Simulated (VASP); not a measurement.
# Vibrations of SnSb2Te4: a test of the settings, part 3 of 3

How far do the zone-centre frequencies of SnSb2Te4 depend on the numerical settings? The starting structure is a measured crystal structure from the Crystallography Open Database.

VASP 6.6.1.

Results so far: reference A1g (3) 165.6 cm⁻¹; a 4×4×4 mesh A1g (3) 164.3 cm⁻¹.

## Step 4: Modes with a cutoff of 240 eV

Level of this step: LDA; plane waves and PAW (Te, Sb, Sn_d) (VASP).

Against step 2 the input has ENCUT = 240.

Contents of INCAR:

```
SYSTEM = SnSb2Te4
PREC = Accurate
ENCUT = 240
EDIFF = 1E-08
NELM = 100
ISMEAR = 0
SIGMA = 0.05
LREAL = .FALSE.
ALGO = Normal
GGA = CA
NBANDS = 31
LORBIT = 11
LWAVE = .FALSE.
LCHARG = .FALSE.
KPAR = 8
IBRION = 6
NFREE = 2
POTIM = 0.015
NSW = 1
ISIF = 2
```

Contents of POSCAR:

```
SnSb2Te4
1.0
    2.1483354741      3.7210261929      0.0000000000
   -2.1483354741      3.7210261929      0.0000000000
    0.0000000000     -2.4806841286     13.4248561367
Te Sb Sn
4 2 1
Direct
    0.7127625032      0.7127625032      0.1382875095
    0.2872374968      0.2872374968      0.8617124905
    0.8644465615      0.8644465615      0.5933396845
    0.1355534385      0.1355534385      0.4066603155
    0.5725949920      0.5725949920      0.7177849760
    0.4274050080      0.4274050080      0.2822150240
    0.0000000000      0.0000000000      0.0000000000
```

Contents of KPOINTS:

```
Automatic mesh
0
Gamma
8 8 8
0 0 0
```

Potentials, in the order of the species: Te, Sb and Sn_d (LDA family, release 64).

The run is started by

```bash
> mpirun -np 8 vasp_std
```

The program printed:

```text
[... set-up lines as in an earlier step ...]
 entering main loop
       N       E                     dE             d eps       ncg     rms          rms(c)
DAV:   1     0.223743184073E+03    0.22374E+03   -0.12226E+04  4246   0.783E+02
DAV:   2    -0.799616986119E+01   -0.23174E+03   -0.22051E+03  4687   0.211E+02
DAV:   3    -0.299011322200E+02   -0.21905E+02   -0.21125E+02  5048   0.748E+01
DAV:   4    -0.306422231135E+02   -0.74109E+00   -0.73428E+00  5143   0.150E+01
[...]
DAV:  15    -0.304580515897E+02    0.60827E-07   -0.85904E-07  4828   0.485E-03    0.283E-03
DAV:  16    -0.304580515728E+02    0.16949E-07   -0.10661E-07  4704   0.183E-03    0.956E-04
DAV:  17    -0.304580515738E+02   -0.97907E-09   -0.33973E-08  4264   0.917E-04
   1 F= -.30458052E+02 E0= -.30458028E+02  d E =-.475376E-04
[... from here on, the cycles between the ionic steps are left out ...]
   2 F= -.30457674E+02 E0= -.30457650E+02  d E =-.474795E-04
   3 F= -.30457674E+02 E0= -.30457650E+02  d E =-.474812E-04
   4 F= -.30457509E+02 E0= -.30457487E+02  d E =-.434818E-04
   5 F= -.30457595E+02 E0= -.30457570E+02  d E =-.496484E-04
   6 F= -.30457651E+02 E0= -.30457627E+02  d E =-.477456E-04
   7 F= -.30457651E+02 E0= -.30457627E+02  d E =-.477390E-04
   8 F= -.30457423E+02 E0= -.30457398E+02  d E =-.514441E-04
   9 F= -.30457435E+02 E0= -.30457414E+02  d E =-.416493E-04
  10 F= -.30457774E+02 E0= -.30457750E+02  d E =-.481458E-04
  11 F= -.30457774E+02 E0= -.30457750E+02  d E =-.481441E-04
  12 F= -.30457263E+02 E0= -.30457243E+02  d E =-.393302E-04
  13 F= -.30457200E+02 E0= -.30457175E+02  d E =-.491692E-04
  14 F= -.30457788E+02 E0= -.30457764E+02  d E =-.475771E-04
  15 F= -.30457788E+02 E0= -.30457764E+02  d E =-.475830E-04
  16 F= -.30457479E+02 E0= -.30457455E+02  d E =-.469966E-04
  17 F= -.30457479E+02 E0= -.30457455E+02  d E =-.469974E-04
 Finite differences progress:
  Degree of freedom:   8/  8
  Displacement:        2/  2
  Total:              16/ 16
```

The job ended after 3.3 min (8 MPI ranks of Intel Xeon 6975P-C (Granite Rapids), shared host; peak memory 6.8 GiB).

From OUTCAR (step 4):

```text
  Total       -0.1750943     -0.1750943     -0.1771596      0.0000000     -0.0000000      0.0000000
  in kB       -1.3070073     -1.3070073     -1.3224246      0.0000000     -0.0000000      0.0000000
  external PRESSURE =      -1.3121464 kB  Pullay stress =       0.0000000 kB

 POSITION                                       TOTAL-FORCE (eV/Angst)
 -----------------------------------------------------------------------------------
      0.00000      4.96137      1.85649         0.000000      0.000000     -0.022297
      0.00000     -0.00000     11.56837         0.000000      0.000000     -0.018135
      0.00000      4.96137      7.96550         0.000000     -0.000000      0.005448
      0.00000     -0.00000      5.45936         0.000000      0.000000      0.007496
      0.00000      2.48068      9.63616         0.000000      0.000000     -0.022223
      0.00000      2.48068      3.78870         0.000000      0.000000     -0.026462
      0.00000      0.00000     -0.01500         0.000000     -0.000000      0.076172
 -----------------------------------------------------------------------------------
    total drift:                                0.000001     -0.000106      0.001594

  FREE ENERGIE OF THE ION-ELECTRON SYSTEM (eV)
  ---------------------------------------------------
  free  energy   TOTEN  =       -30.4574786775 eV

  energy  without entropy=      -30.4574316801  energy(sigma->0) =      -30.45745518

[... 1 part as in an earlier step ...]

[... 2 further parts left out ...]
[key lines of the parts left out:]
E-fermi :   7.1153
```

With a cutoff of 240 eV the modes are at the top A1g (3) 165.6, A2u (3) 156.5 cm⁻¹, at the bottom A1g (1) 57.3, Eg (1) 39.2 cm⁻¹, with 8 more of the listed ones between; the largest shift is +0.9 cm⁻¹, in Eu (2), from the reference.

## Step 5: Modes with a 10×10×10 mesh

Against step 2 the input has a 10×10×10 mesh.

Changes to INCAR since step 4:

```diff
@@ -2,3 +2,3 @@
 PREC = Accurate
-ENCUT = 240
+ENCUT = 450
 EDIFF = 1E-08
```

POSCAR is that of step 4.

Contents of KPOINTS:

```
Automatic mesh
0
Gamma
10 10 10
0 0 0
```

The run is started by

```bash
> mpirun -np 8 vasp_std
```

The program printed:

```text
[... set-up lines as in an earlier step ...]
 entering main loop
       N       E                     dE             d eps       ncg     rms          rms(c)
DAV:   1     0.326845766924E+03    0.32685E+03   -0.16864E+04  7216   0.127E+03
DAV:   2     0.109508445272E+02   -0.31589E+03   -0.30249E+03  7843   0.285E+02
DAV:   3    -0.286517026350E+02   -0.39603E+02   -0.37294E+02  9064   0.106E+02
DAV:   4    -0.305904224977E+02   -0.19387E+01   -0.19021E+01  8685   0.249E+01
[...]
DAV:  15    -0.304619766201E+02    0.56370E-07   -0.96926E-07  8501   0.520E-03    0.287E-03
DAV:  16    -0.304619765985E+02    0.21597E-07   -0.11939E-07  8527   0.207E-03    0.980E-04
DAV:  17    -0.304619765999E+02   -0.13711E-08   -0.42726E-08  7990   0.106E-03
   1 F= -.30461977E+02 E0= -.30461965E+02  d E =-.233039E-04
[... from here on, the cycles between the ionic steps are left out ...]
   2 F= -.30461600E+02 E0= -.30461588E+02  d E =-.232765E-04
   3 F= -.30461600E+02 E0= -.30461588E+02  d E =-.232772E-04
   4 F= -.30461315E+02 E0= -.30461304E+02  d E =-.212402E-04
   5 F= -.30461646E+02 E0= -.30461633E+02  d E =-.244505E-04
   6 F= -.30461576E+02 E0= -.30461564E+02  d E =-.234202E-04
   7 F= -.30461576E+02 E0= -.30461564E+02  d E =-.234170E-04
   8 F= -.30461293E+02 E0= -.30461280E+02  d E =-.252494E-04
   9 F= -.30461415E+02 E0= -.30461404E+02  d E =-.204227E-04
  10 F= -.30461701E+02 E0= -.30461689E+02  d E =-.236126E-04
  11 F= -.30461701E+02 E0= -.30461689E+02  d E =-.236108E-04
  12 F= -.30460984E+02 E0= -.30460975E+02  d E =-.192020E-04
  13 F= -.30461326E+02 E0= -.30461313E+02  d E =-.241965E-04
  14 F= -.30461723E+02 E0= -.30461711E+02  d E =-.233225E-04
  15 F= -.30461723E+02 E0= -.30461711E+02  d E =-.233250E-04
  16 F= -.30461423E+02 E0= -.30461412E+02  d E =-.230361E-04
  17 F= -.30461423E+02 E0= -.30461412E+02  d E =-.230345E-04
 Finite differences progress:
  Degree of freedom:   8/  8
  Displacement:        2/  2
  Total:              16/ 16
```

Wall time 19 min (8 MPI ranks); peak memory 28 GiB.

Parts of OUTCAR (step 5):

```text
  Total        0.0150738      0.0150738      0.0001064     -0.0000000      0.0000000      0.0000000
  in kB        0.1125197      0.1125197      0.0007944     -0.0000000      0.0000000      0.0000000
  external PRESSURE =       0.0752780 kB  Pullay stress =       0.0000000 kB

 POSITION                                       TOTAL-FORCE (eV/Angst)
 -----------------------------------------------------------------------------------
      0.00000      4.96137      1.85649         0.000000     -0.000000     -0.029720
      0.00000     -0.00000     11.56837         0.000000      0.000000     -0.009176
      0.00000      4.96137      7.96550         0.000000      0.000000      0.001487
      0.00000     -0.00000      5.45936         0.000000      0.000000      0.010858
      0.00000      2.48068      9.63616         0.000000      0.000000     -0.034929
      0.00000      2.48068      3.78870         0.000000      0.000000     -0.012229
      0.00000      0.00000     -0.01500         0.000000     -0.000000      0.073709
 -----------------------------------------------------------------------------------
    total drift:                                0.000007     -0.000020     -0.000089

  FREE ENERGIE OF THE ION-ELECTRON SYSTEM (eV)
  ---------------------------------------------------
  free  energy   TOTEN  =       -30.4614234532 eV

  energy  without entropy=      -30.4614004187  energy(sigma->0) =      -30.46141194

[... 1 part as in an earlier step ...]

[... 2 further parts left out ...]
[key lines of the parts left out:]
E-fermi :   7.1145
```

With a 10×10×10 mesh the modes are at the top A1g (3) 164.3, A2u (3) 156.9 cm⁻¹, at the bottom A1g (1) 57.3, Eg (1) 39.0 cm⁻¹, with 8 more of the listed ones between; the largest shift is -1.3 cm⁻¹, in A1g (3), from the reference.

## Step 6: Modes with a smearing width of 0.02 eV

Against step 2 the input has SIGMA = 0.02.

Changes to INCAR since step 5:

```diff
@@ -6,3 +6,3 @@
 ISMEAR = 0
-SIGMA = 0.05
+SIGMA = 0.02
 LREAL = .FALSE.
```

POSCAR is that of step 5.

Contents of KPOINTS:

```
Automatic mesh
0
Gamma
8 8 8
0 0 0
```

The run is started by

```bash
> mpirun -np 8 vasp_std
```

The program printed:

```text
[... set-up lines as in an earlier step ...]
 entering main loop
       N       E                     dE             d eps       ncg     rms          rms(c)
DAV:   1     0.327102802207E+03    0.32710E+03   -0.16959E+04  4038   0.127E+03
DAV:   2     0.969981529544E+01   -0.31740E+03   -0.30433E+03  4447   0.285E+02
DAV:   3    -0.287041677732E+02   -0.38404E+02   -0.36377E+02  5023   0.106E+02
DAV:   4    -0.305949762951E+02   -0.18908E+01   -0.18536E+01  4977   0.250E+01
[...]
DAV:  15    -0.304645813219E+02    0.42983E-07   -0.10354E-06  4753   0.533E-03    0.313E-03
DAV:  16    -0.304645812927E+02    0.29274E-07   -0.12864E-07  4767   0.218E-03    0.961E-04
DAV:  17    -0.304645812937E+02   -0.10227E-08   -0.52679E-08  4432   0.113E-03
   1 F= -.30464581E+02 E0= -.30464581E+02  d E =-.218682E-06
[... from here on, the cycles between the ionic steps are left out ...]
   2 F= -.30464204E+02 E0= -.30464204E+02  d E =-.216853E-06
   3 F= -.30464204E+02 E0= -.30464204E+02  d E =-.216892E-06
   4 F= -.30464059E+02 E0= -.30464059E+02  d E =-.127999E-06
   5 F= -.30464106E+02 E0= -.30464106E+02  d E =-.276153E-06
   6 F= -.30464182E+02 E0= -.30464181E+02  d E =-.222945E-06
   7 F= -.30464182E+02 E0= -.30464181E+02  d E =-.222952E-06
   8 F= -.30463979E+02 E0= -.30463979E+02  d E =-.373645E-06
   9 F= -.30463938E+02 E0= -.30463938E+02  d E =-.857464E-07
  10 F= -.30464304E+02 E0= -.30464304E+02  d E =-.236779E-06
  11 F= -.30464304E+02 E0= -.30464304E+02  d E =-.236782E-06
  12 F= -.30463793E+02 E0= -.30463793E+02  d E =-.662273E-07
  13 F= -.30463734E+02 E0= -.30463733E+02  d E =-.269166E-06
  14 F= -.30464327E+02 E0= -.30464327E+02  d E =-.219916E-06
  15 F= -.30464327E+02 E0= -.30464327E+02  d E =-.220064E-06
  16 F= -.30464021E+02 E0= -.30464021E+02  d E =-.203051E-06
  17 F= -.30464021E+02 E0= -.30464021E+02  d E =-.202988E-06
 Finite differences progress:
  Degree of freedom:   8/  8
  Displacement:        2/  2
  Total:              16/ 16
```

It took 11 min on 8 MPI ranks; peak memory 15 GiB; 84 min of CPU time.

From OUTCAR (step 6):

```text
  Total        0.0004499      0.0004499     -0.0018911     -0.0000000     -0.0000000      0.0000000
  in kB        0.0033580      0.0033580     -0.0141162     -0.0000000     -0.0000000      0.0000000
  external PRESSURE =      -0.0024667 kB  Pullay stress =       0.0000000 kB

 POSITION                                       TOTAL-FORCE (eV/Angst)
 -----------------------------------------------------------------------------------
      0.00000      4.96137      1.85649         0.000000      0.000000     -0.020738
      0.00000     -0.00000     11.56837         0.000000     -0.000000     -0.019088
      0.00000      4.96137      7.96550         0.000000      0.000000      0.007488
      0.00000     -0.00000      5.45936         0.000000      0.000000      0.006021
      0.00000      2.48068      9.63616         0.000000      0.000000     -0.022153
      0.00000      2.48068      3.78870         0.000000      0.000000     -0.026187
      0.00000      0.00000     -0.01500         0.000000     -0.000000      0.074657
 -----------------------------------------------------------------------------------
    total drift:                                0.000007     -0.000020     -0.000095

  FREE ENERGIE OF THE ION-ELECTRON SYSTEM (eV)
  ---------------------------------------------------
  free  energy   TOTEN  =       -30.4640210422 eV

  energy  without entropy=      -30.4640208392  energy(sigma->0) =      -30.46402094

[... 2 parts as in an earlier step ...]

[... 1 further part left out ...]
[key lines of the parts left out:]
E-fermi :   7.1148
```

With a smearing width of 0.02 eV the modes are at the top A1g (3) 165.7, A2u (3) 156.2 cm⁻¹, at the bottom A1g (1) 57.3, Eg (1) 39.0 cm⁻¹, with 8 more of the listed ones between; the largest shift is -0.3 cm⁻¹, in A2u (2), from the reference.

## Step 7: All runs side by side

```tsv
run	A1g (3)	A2u (3)	Eg (3)	A1g (2)	Eu (2)	Eu (1)	A1g (1)	Eg (1)	core minutes
reference	165.6	156.3	117.7	113.3	63.7	61.3	57.3	39.0	87.9
a 4×4×4 mesh	164.3	153.6	117.5	115.5	62.5	58.9	58.2	39.5	17.1
a cutoff of 240 eV	165.6	156.5	117.8	113.4	64.6	61.4	57.3	39.2	26.4
a 10×10×10 mesh	164.3	156.9	117.6	113.0	63.7	61.2	57.3	39.0	153.0
a smearing width of 0.02 eV	165.7	156.2	117.7	113.3	63.7	61.3	57.3	39.0	84.4
```

Modes are in cm⁻¹, degenerate ones as one, matched between runs by symmetry and order. A number in brackets counts the listed modes of one symmetry from the lowest. The symmetry labels come from an automatic analysis and can be wrong where levels nearly coincide. Between the highest four and the lowest four, 4 more are left out. Core minutes are wall time times ranks of the run shown, on a shared host.

## Step 8: What came out

- A1g (3), reference: 165.6 cm⁻¹
- Eg (1), reference: 39.0 cm⁻¹
- A1g (3), a 4×4×4 mesh: 164.3 cm⁻¹
- Eg (1), a 4×4×4 mesh: 39.5 cm⁻¹
- A1g (3), a cutoff of 240 eV: 165.6 cm⁻¹
- Eg (1), a cutoff of 240 eV: 39.2 cm⁻¹
- A1g (3), a 10×10×10 mesh: 164.3 cm⁻¹
- Eg (1), a 10×10×10 mesh: 39.0 cm⁻¹
- A1g (3), a smearing width of 0.02 eV: 165.7 cm⁻¹
- Eg (1), a smearing width of 0.02 eV: 39.0 cm⁻¹

**Reading.** The largest change comes with a 4×4×4 mesh: -17.4 cm⁻¹ in A2u (2). On finer settings the modes change by up to -1.3 cm⁻¹ in A1g (3) with a 10×10×10 mesh. Other changes move the modes by more: -17.4 cm⁻¹ in A2u (2) with a 4×4×4 mesh. The frequencies are harmonic, and the splitting of polar modes by their long-range field is left out. Further runs on this material are not shown.

[Lines on the potential files, build, host, timing and source positions are cut from VASP's logs without a mark.]

[Logs are printed without paths, hosts, clocks, repeated set-up lines and the standing remarks that a program may print on its own settings, such as how far it seeks lower states.]

[Hosts, paths, dates, database ids (printed as entryN), source tags and the programs' standing remarks are cut or masked in the printed files.]
